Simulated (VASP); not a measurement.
# Sr (Strontium): electronic free energy of the static lattice less the lowest against volume, fitted and tested on a withheld row

System: Sr (Strontium), 1 Sr in the cell, space group Fm-3m. From the study “Sr (Strontium) under strain”.

Method: PBE; plane waves and PAW (Sr_sv) (VASP 6.6.1). Settings shared by all rows: PAW datasets (Sr_sv), PAW release PBE 64, 11×11×11 k-mesh, ENCUT 400 eV, ISMEAR -1, SIGMA 0.05 eV. The k-sampling is coarse for a metal, so the Fermi level, pressures and the shape of the cell carry errors.

Each row is one run; the cell is scaled evenly and the fractional positions agree within 0.0002.

Computed values, one withheld:

```
volume (Å³/atom)  electronic free energy of the static lattice less the lowest (meV/atom)
          51.814                                                                     6.15
          54.067                                                                     0.00
          56.319                                                                     0.97
          58.572                                                                        ?
          60.825                                                                    19.93
```

**Question.** Fit the rows given and predict the electronic free energy of the static lattice less the lowest at volume = 58.572 Å³/atom.

**Law.** Energy against volume follows the Birch–Murnaghan form, which is a polynomial in the Eulerian strain: second order (which fixes B′ at 4), a parabola in t = (V/56.319)^(−2/3) − 1. In symbols, E = c0 + c1 t + c2 t², with electronic free energy of the static lattice less the lowest in meV/atom.

**Fit.** Least squares on 4 rows gives c0 = 1.0172, c1 = -159.472 and c2 = 4367.73.

```
volume (Å³/atom)          t  computed     fit  computed − fit
          51.814   0.057155      6.15   6.171          -0.021
          54.067   0.027579      0.00  -0.059           0.059
          56.319          0      0.97   1.017          -0.047
          60.825  -0.050018     19.93  19.921           0.009
```

The slope vanishes at t = 0.01826, so the minimum lies at V = 56.319 × (1 + t)^(−3/2) = 54.81 Å³/atom. There B = V d²E/dV² = (4/9)(1 + t)² (d²E/dt²) / V = 11.8 GPa.

**Prediction.** At volume = 58.572 Å³/atom, t = -0.025811, so the law predicts 8.043 meV/atom. The computed value is 7.92 meV/atom, 0.123 below the prediction. The row lies between fitted rows, so this is an interpolation.

Measured cost of this study's runs, whether or not they are used above (VASP, SCF and bands, PBE, Sr, 1 atom, k-mesh 11×11×11, cutoff 400 eV): 5 runs, 62 to 90 s each, on 2 MPI ranks of AMD EPYC 7R43 (Zen 3), shared host.

[Lines on the potential files, build, host, timing and source positions are cut from VASP's logs without a mark.]

[Logs are printed without paths, hosts, clocks, repeated set-up lines and the standing remarks that a program may print on its own settings, such as how far it seeks lower states.]

[Hosts, paths, dates, database ids (printed as entryN), source tags and the programs' standing remarks are cut or masked in the printed files.]

[A measured line is paired with the nearest computed mode of its activity, which favours agreement.]

[In band tables of VASP the shares of atoms and orbitals are scaled to a sum of 1 inside the atoms' spheres.]
